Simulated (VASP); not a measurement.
# ZrOs (P4mm) in VASP: a series of runs

ZrOs is run at these levels: PBEsol; tasks: single point.

All numbers are computed with VASP 6.6.1; they aren't measurements. Logs are shortened: lines on timing, memory, paths and dates and some standing lists are left out, and cuts for length are marked.

**1. The cell of the first run**

Symmetry: P4mm, No. 99, tetragonal system. The conventional cell has a = 3.263 Å, b = 3.263 Å, c = 3.263 Å, α = 90.00°, β = 90.00°, γ = 90.00°. Zr (site symmetry 4mm) has 8 Os at 2.78 to 2.87 Å and 6 Zr at 3.26 Å within 3.7 Å. Within 3.7 Å of Os (site symmetry 4mm) lie 8 Zr at 2.78 to 2.87 Å and 6 Os at 3.26 Å.

**2. Single point, PBEsol (all Zr atoms moved +0.075 Å, as atom 1 along Cartesian [0 1 0])**

Contents of INCAR:

```
SYSTEM = ZrOs
ALGO = Fast
EDIFF = 1E-6
ENCUT = 520
GGA = PS
ISIF = 2
ISMEAR = 0
LASPH = .TRUE.
LCHARG = .FALSE.
LREAL = .FALSE.
LWAVE = .FALSE.
NBANDS = 17
NELM = 100
PREC = Accurate
SIGMA = 0.15
```

Contents of KPOINTS:

```
k-points
0
G
  14 14 14
  0 0 0
```

Contents of POSCAR:

```
ZrOs
1.0
    3.2630000000      0.0000000000      0.0000000000
    0.0000000000      3.2630000000      0.0000000000
    0.0000000000      0.0000000000      3.2630000000
Zr Os
1 1
Direct
    0.5000000000      0.5229849831      0.5000000000
    0.0000000000      0.0000000000      0.0000000000
```

Potentials or basis: VASP PAW PBE potentials, release 64 (Zr_sv, Os).

The run is started by

```
$ cat potpaw_PBE.64/Zr_sv/POTCAR potpaw_PBE.64/Os/POTCAR > POTCAR
$ mpirun -np 1 vasp_std > vasp.out
```

OUTCAR:

```text
SYSTEM = ZrOs
   EDIFF = 1E-6
   ENCUT = 520
   GGA = PS
   ISIF = 2
   ISMEAR = 0
   LASPH = .TRUE.
   LREAL = .FALSE.
   NELM = 100
   PREC = Accurate

 ion  position               nearest neighbor table
   1  0.500  0.523  0.500-   2 2.78   2 2.78   2 2.78   2 2.78   2 2.87   2 2.87   2 2.87   2 2.87

   2  0.000  0.000  0.000-   1 2.78   1 2.78   1 2.78   1 2.78   1 2.87   1 2.87   1 2.87   1 2.87

  LATTYP: Found a simple cubic cell.
 ALAT       =     3.2630000000

  Lattice vectors:

 A1 = (   3.2630000000,   0.0000000000,   0.0000000000)
 A2 = (   0.0000000000,   3.2630000000,   0.0000000000)
 A3 = (   0.0000000000,   0.0000000000,   3.2630000000)

Analysis of symmetry for initial positions (statically):
=====================================================================
 Subroutine PRICEL returns:
 Original cell was already a primitive cell.

 Routine SETGRP: Setting up the symmetry group for a
 simple cubic supercell.

 Subroutine GETGRP returns: Found  8 space group operations
 (whereof  8 operations were pure point group operations)
 out of a pool of 48 trial point group operations.

The static configuration has the point symmetry C_4v.

Analysis of symmetry for dynamics (positions and initial velocities):
=====================================================================
 Subroutine PRICEL returns:
 Original cell was already a primitive cell.

 Routine SETGRP: Setting up the symmetry group for a
 simple cubic supercell.

 Subroutine GETGRP returns: Found  8 space group operations
 (whereof  8 operations were pure point group operations)
 out of a pool of 48 trial point group operations.

The dynamic configuration has the point symmetry C_4v.

 Subroutine INISYM returns: Found  8 space group operations
 (whereof  8 operations are pure point group operations),
 and found     1 'primitive' translations

----------------------------------------------------------------------------------------

                                     Primitive cell

  volume of cell :      34.7417

  direct lattice vectors                    reciprocal lattice vectors
     3.263000000  0.000000000  0.000000000     0.306466442  0.000000000  0.000000000
     0.000000000  3.263000000  0.000000000     0.000000000  0.306466442  0.000000000
     0.000000000  0.000000000  3.263000000     0.000000000  0.000000000  0.306466442

  length of vectors
     3.263000000  3.263000000  3.263000000     0.306466442  0.306466442  0.306466442

  position of ions in fractional coordinates (direct lattice)
     0.500000000  0.522984983  0.500000000
     0.000000000  0.000000000  0.000000000

  ion indices of the primitive-cell ions
   primitive index   ion index
                 1           1
                 2           2

----------------------------------------------------------------------------------------

 KPOINTS: k-points

Automatic generation of k-mesh.
 Grid dimensions read from file:
 generate k-points for:   14   14   14

 Generating k-lattice:

  Cartesian coordinates                     Fractional coordinates (reciprocal lattice)
     0.021890460  0.000000000  0.000000000     0.071428571  0.000000000  0.000000000
     0.000000000  0.021890460  0.000000000     0.000000000  0.071428571  0.000000000
     0.000000000  0.000000000  0.021890460     0.000000000  0.000000000  0.071428571

  Length of vectors
     0.021890460  0.021890460  0.021890460

  Shift w.r.t. Gamma in fractional coordinates (k-lattice)
     0.000000000  0.000000000  0.000000000

 Subroutine IBZKPT returns following result:
 ===========================================

 Found    288 irreducible k-points:

 Following reciprocal coordinates:
            Coordinates               Weight
  0.000000  0.000000  0.000000      1.000000
  0.071429  0.000000  0.000000      4.000000
  0.000000  0.071429  0.000000      2.000000
  0.142857  0.000000  0.000000      4.000000
  0.000000  0.142857  0.000000      2.000000
  0.214286  0.000000  0.000000      4.000000
[... 16 lines left out ...]
  0.071429  0.000000  0.214286      8.000000
  0.285714  0.071429  0.000000      8.000000
 [... further k-points ...]
   k-points           NKPTS =    288   k-points in BZ     NKDIM =    288   number of bands    NBANDS=     17
   number of dos      NEDOS =    301   number of ions     NIONS =      2
   total plane-waves  NPLWV =  13824
   dimension x,y,z NGX =    24 NGY =   24 NGZ =   24
   dimension x,y,z NGXF=    48 NGYF=   48 NGZF=   48
   ions per type =               1   1
   NGX,Y,Z   is equivalent  to a cutoff of  12.23, 12.23, 12.23 a.u.
   NGXF,Y,Z  is equivalent  to a cutoff of  24.46, 24.46, 24.46 a.u.
 SYSTEM =  ZrOs
   PREC   = accura    normal or accurate (medium, high low for compatibility)
   ISTART =      0    job   : 0-new  1-cont  2-samecut
   ICHARG =      2    charge: 1-file 2-atom 10-const
   ISPIN  =      1    spin polarized calculation?
   LNONCOLLINEAR =      F non collinear calculations
   LSORBIT =      F    spin-orbit coupling
   LASPH  =      T    aspherical Exc in radial PAW
   ENCUT  =  520.0 eV  38.22 Ry    6.18 a.u.   6.07  6.07  6.07*2*pi/ulx,y,z
   NELM   =    100;   NELMIN=  2; NELMDL= -5     # of ELM steps
   EDIFF  = 0.1E-05   stopping-criterion for ELM
   LREAL  =      F    real-space projection
   EDIFFG = 0.1E-04   stopping-criterion for IOM
   NSW    =      0    number of steps for IOM
   IBRION =     -1    ionic relax: 0-MD 1-quasi-New 2-CG
   NFREE  =      0    steps in history (QN), initial steepest desc. (CG)
   ISIF   =      2    stress and relaxation
   ISYM   =      2    0-nonsym 1-usesym 2-fastsym
   POTIM  = 0.5000    time-step for ionic-motion
   TEBEG  =    0.0;   TEEND  =   0.0 temperature during run
   PSTRESS=    0.0 pullay stress
   NELECT =      20.0000    total number of electrons
   NUPDOWN=      -1.0000    fix difference up-down
   EMIN   =  10.00;   EMAX   =-10.00  energy-range for DOS
   EFERMI =   0.00;   METHOD = LEGACY
   ISMEAR =     0;   SIGMA  =   0.15  broadening in eV -4-tet -1-fermi 0-gaus
   EFERMI_NEDOS =   21; number of points for ismear=-14 and -15
   IALGO  =     68    algorithm
   IMIX   =      4    mixing-type and parameters
     AMIX     =   0.40;   BMIX     =  1.00
     AMIX_MAG =   1.60;   BMIX_MAG =  1.00
  volume/ion in A,a.u.               =      17.37       117.22
  Fermi-wavevector in a.u.,A,eV,Ry     =   1.361866  2.573554 25.234445  1.854679
  Thomas-Fermi vector in A             =   2.488405
   LORBIT       =      0    0 simple, 1 ext, 2 COOP (PROOUT), +10 PAW based schemes
   GGA     = PS    functional components
   LHFCALC =     F    Hartree Fock is set to
   AEXX    =    0.0000 exact exchange contribution
   IVDW    =     0    specifies the selected vdW correction
   LEPSILON=     F    determine dielectric tensor
   LRPA    =     F    only Hartree local field effects (RPA)
 non-spin polarized calculation
 RMM-DIIS sequential band-by-band and
 Gauss-broadening in eV      SIGMA  =   0.15
  energy-cutoff  :      520.00
  volume of cell :       34.74
 maximum number of plane-waves:       968
   NGX = 13   NGY = 13   NGZ = 13

 number of electron      20.0000000 magnetization

 Free energy of the ion-electron system (eV)
  ---------------------------------------------------
  ext. energy  EPLUGINS =         0.00000000
  ---------------------------------------------------
  free energy    TOTEN  =       -22.39742763 eV

  energy without entropy =      -22.39413288  energy(sigma->0) =      -22.39578025

 E-fermi :   9.6696     XC(G=0): -12.7617

 val. band max:        9.6658427309   @ k =   0.0000   0.5000   0.1429
 cond. band min:       9.7211749634   @ k =   0.5000   0.1429   0.0000
 fundamental gap:      0.0553322325
 Fermi energy:         9.6696388252

 k-point     1 :       0.0000    0.0000    0.0000
  band No.  band energies     occupation
      1     -38.9577      2.00000
      2     -16.8484      2.00000
      3     -16.8460      2.00000
      4     -16.8460      2.00000
      5       1.6917      2.00000
      6       4.4739      2.00000
[... 9 lines left out ...]
     16      17.7619      0.00000
     17      17.7962      0.00000

 k-point     2 :       0.0714    0.0000    0.0000
  band No.  band energies     occupation
      1     -38.9554      2.00000
      2     -16.8734      2.00000
      3     -16.8474      2.00000
      4     -16.8451      2.00000
      5       1.8043      2.00000
      6       4.5414      2.00000
[... 9 lines left out ...]
     16      17.4038      0.00000
     17      18.4003      0.00000

 k-point     3 :       0.0000    0.0714    0.0000
  band No.  band energies     occupation
      1     -38.9554      2.00000
      2     -16.8757      2.00000
      3     -16.8450      2.00000
      4     -16.8450      2.00000
      5       1.8042      2.00000
      6       4.5258      2.00000
[... 9 lines left out ...]
     16      17.4855      0.00000
     17      18.3543      0.00000

 k-point     4 :       0.1429    0.0000    0.0000
  band No.  band energies     occupation
      1     -38.9490      2.00000
      2     -16.9492      2.00000
      3     -16.8445      2.00000
      4     -16.8424      2.00000
      5       2.1332      2.00000
      6       4.6968      2.00000
[... 9 lines left out ...]
     16      16.5464      0.00000
     17      19.6222      0.00000

 k-point     5 :       0.0000    0.1429    0.0000
  band No.  band energies     occupation
      1     -38.9490      2.00000
      2     -16.9515      2.00000
      3     -16.8423      2.00000
      4     -16.8423      2.00000
      5       2.1327      2.00000
      6       4.6793      2.00000
[... 9 lines left out ...]
     16      16.6277      0.00000
     17      19.6028      0.00000

 k-point     6 :       0.2143    0.0000    0.0000
  band No.  band energies     occupation
      1     -38.9396      2.00000
      2     -17.0570      2.00000
      3     -16.8404      2.00000
      4     -16.8386      2.00000
      5       2.6520      2.00000
      6       4.9431      2.00000
[... 9 lines left out ...]
     16      15.6031      0.00000
     17      21.0626      0.00000

 k-point     7 :       0.0000    0.2143    0.0000
  band No.  band energies     occupation
      1     -38.9396      2.00000
      2     -17.0592      2.00000
      3     -16.8383      2.00000
      4     -16.8383      2.00000
      5       2.6509      2.00000
      6       4.9279      2.00000
[... 9 lines left out ...]
     16      15.6864      0.00000
     17      21.0867      0.00000

 k-point     8 :       0.2857    0.0000    0.0000
  band No.  band energies     occupation
      1     -38.9292      2.00000
      2     -17.1742      2.00000
      3     -16.8358      2.00000
      4     -16.8343      2.00000
      5       3.3151      2.00000
      6       5.2688      2.00000
[... 9 lines left out ...]
     16      14.9954      0.00000
     17      22.6125      0.00000
[... 203 lines left out ...]
      1     -38.9468      2.00000
      2     -16.9504      2.00000
      3     -16.8678      2.00000
      4     -16.8410      2.00000
      5       2.2351      2.00000
      6       4.7505      2.00000
[... 9 lines left out ...]
     16      17.0465      0.00000
     17      19.2565      0.00000

 k-point    20 :       0.0714    0.0000    0.1429
  band No.  band energies     occupation
      1     -38.9468      2.00000
      2     -16.9482      2.00000
      3     -16.8678      2.00000
      4     -16.8432      2.00000
      5       2.2354      2.00000
      6       4.7702      2.00000
[... 9 lines left out ...]
     16      16.9891      0.00000
     17      19.4375      0.00000

 k-point    21 :       0.2143    0.0714    0.0000
  band No.  band energies     occupation
      1     -38.9375      2.00000
      2     -17.0546      2.00000
      3     -16.8651      2.00000
      4     -16.8369      2.00000
      5       2.7404      2.00000
      6       5.0030      2.00000
[... 9 lines left out ...]
     16      16.0003      0.00000
     17      20.6192      0.00000

 k-point    22 :       0.0000    0.2143    0.0714
  band No.  band energies     occupation
      1     -38.9376      2.00000
      2     -17.0567      2.00000
      3     -16.8630      2.00000
      4     -16.8366      2.00000
      5       2.7395      2.00000
      6       4.9906      2.00000
[... 9 lines left out ...]
     16      16.0557      0.00000
     17      20.7880      0.00000

 k-point    23 :       0.0714    0.0000    0.2143
  band No.  band energies     occupation
      1     -38.9375      2.00000
      2     -17.0546      2.00000
      3     -16.8633      2.00000
      4     -16.8387      2.00000
      5       2.7403      2.00000
      6       5.0073      2.00000
[... 9 lines left out ...]
     16      15.9949      0.00000
     17      20.7108      0.00000

 k-point    24 :       0.2857    0.0714    0.0000
  band No.  band energies     occupation
      1     -38.9272      2.00000
      2     -17.1705      2.00000
      3     -16.8595      2.00000
      4     -16.8322      2.00000
      5       3.3823      2.00000
      6       5.3155      2.00000
[... 9 lines left out ...]
     16      15.2605      0.00000
     17      22.0169      0.00000

 [... further k-points ...]

------------------------ aborting loop because EDIFF is reached ----------------------------------------

  FORCE on cell =-STRESS in cart. coord.  units (eV):
  Direction    XX          YY          ZZ          XY          YZ          ZX
  --------------------------------------------------------------------------------------
  -------------------------------------------------------------------------------------
  Total       -0.5808544     -0.6225235     -0.5808544     -0.0000000      0.0000000     -0.0000000
  in kB      -26.7871583    -28.7088045    -26.7871583     -0.0000000      0.0000000     -0.0000000
  external PRESSURE =     -27.4277071 kB  Pullay stress =       0.0000000 kB

 VOLUME and BASIS-vectors are now :
 -----------------------------------------------------------------------------
  energy-cutoff  :      520.00
  volume of cell :       34.74
      direct lattice vectors                 reciprocal lattice vectors
     3.263000000  0.000000000  0.000000000     0.306466442  0.000000000  0.000000000
     0.000000000  3.263000000  0.000000000     0.000000000  0.306466442  0.000000000
     0.000000000  0.000000000  3.263000000     0.000000000  0.000000000  0.306466442

 POSITION                                       TOTAL-FORCE (eV/Angst)
 -----------------------------------------------------------------------------------
      1.63150      1.70650      1.63150        -0.000000     -0.546808      0.000000
      0.00000      0.00000      0.00000         0.000000      0.546808     -0.000000
 -----------------------------------------------------------------------------------
    total drift:                                0.000000      0.001165      0.000000

  FREE ENERGIE OF THE ION-ELECTRON SYSTEM (eV)
  ---------------------------------------------------
  free  energy   TOTEN  =       -22.3974276254 eV

  energy  without entropy=      -22.3941328755  energy(sigma->0) =      -22.39578025
```

Wall time 56 s (1 thread of Intel Xeon 6975P-C (Granite Rapids), shared host); peak memory 0.29 GiB.

Results:

```
Free energy            : -22.3974 eV
Pressure               : -2.7 GPa
Largest force          : 0.547 eV/Å
Band gap on the k mesh : zero (bands 10 and 11 overlap by 1.35 eV)
```

Forces on the atoms (eV/Å):
```
Zr   0.000 -0.547  0.000
Os   0.000  0.547  0.000
```

Caveat: the cell differs from its parent crystal (all Zr atoms moved +0.075 Å, as atom 1 along Cartesian [0 1 0]); the PAW data sets were made with another functional, which shifts forces and pressure a little; spin-orbit coupling is left out, which moves the levels of the heavy elements.

**3. Single point, PBEsol (all Zr atoms moved +0.025 Å, as atom 1 along Cartesian [0 1 0])**

Contents of INCAR:

```
  PREC = Accurate
  ENCUT = 520
  EDIFF = 1E-6
  ISMEAR = 0
  SIGMA = 0.15
  LREAL = F
  LASPH = T
  NELM = 100
  ALGO = Fast
  ISIF = 2
  LWAVE = F
  LCHARG = T
  GGA = PS
  LELF = T
  LVHAR = T
  NBANDS = 17
```

Contents of KPOINTS:

```
Automatic mesh
0
Gamma
  14 14 14
```

Edit POSCAR of step 2 so:

```diff
@@ -8,3 +8,3 @@
 Direct
-    0.5000000000      0.5229849831      0.5000000000
+    0.5000000000      0.5076616610      0.5000000000
     0.0000000000      0.0000000000      0.0000000000
```

Potentials or basis: VASP PAW PBE potentials, release 64 (Zr_sv, Os).

The run is started by

```
$ cat potpaw_PBE.64/Zr_sv/POTCAR potpaw_PBE.64/Os/POTCAR > POTCAR
$ mpirun -np 1 vasp_std > vasp.out
```

Wall time 56 s (1 thread of Intel Xeon 6975P-C (Granite Rapids), shared host); peak memory 0.29 GiB.

The run converged. Its results:

```yaml
Free_energy: -22.4156 eV
Pressure: -3.1 GPa
Largest_force: 0.182 eV/Å
Band_gap_on_the_k_mesh: zero (bands 10 and 11 overlap by 1.34 eV)
```

Forces in eV/Å, atoms in the order of the input:
```
Zr   0.000 -0.182  0.000
Os   0.000  0.182  0.000
```

Levels at points of the mesh, in eV from the Fermi level:
```
           k point  band 8  band 9  band 10  band 11  band 12  band 13
(0.00, 0.00, 0.00)   -1.56   -1.55    -1.55     2.16     2.17     5.24
(0.50, 0.00, 0.00)   -1.66   -1.64    -1.06    -0.66     1.00     1.02
(0.00, 0.50, 0.00)   -1.64   -1.64    -1.09    -0.66     1.01     1.01
(0.50, 0.50, 0.00)   -3.28    0.53     0.60     1.23     1.24     2.84
(0.50, 0.00, 0.50)   -3.28    0.53     0.60     1.24     1.24     2.83
(0.50, 0.50, 0.50)   -2.12   -2.12    -2.12     0.62     0.62     3.90
```

Caveat: the cell differs from its parent crystal (all Zr atoms moved +0.025 Å, as atom 1 along Cartesian [0 1 0]); the cell stands under tension; the PAW data sets were made with another functional, which shifts forces and pressure a little; spin-orbit coupling is left out, which moves the levels of the heavy elements.
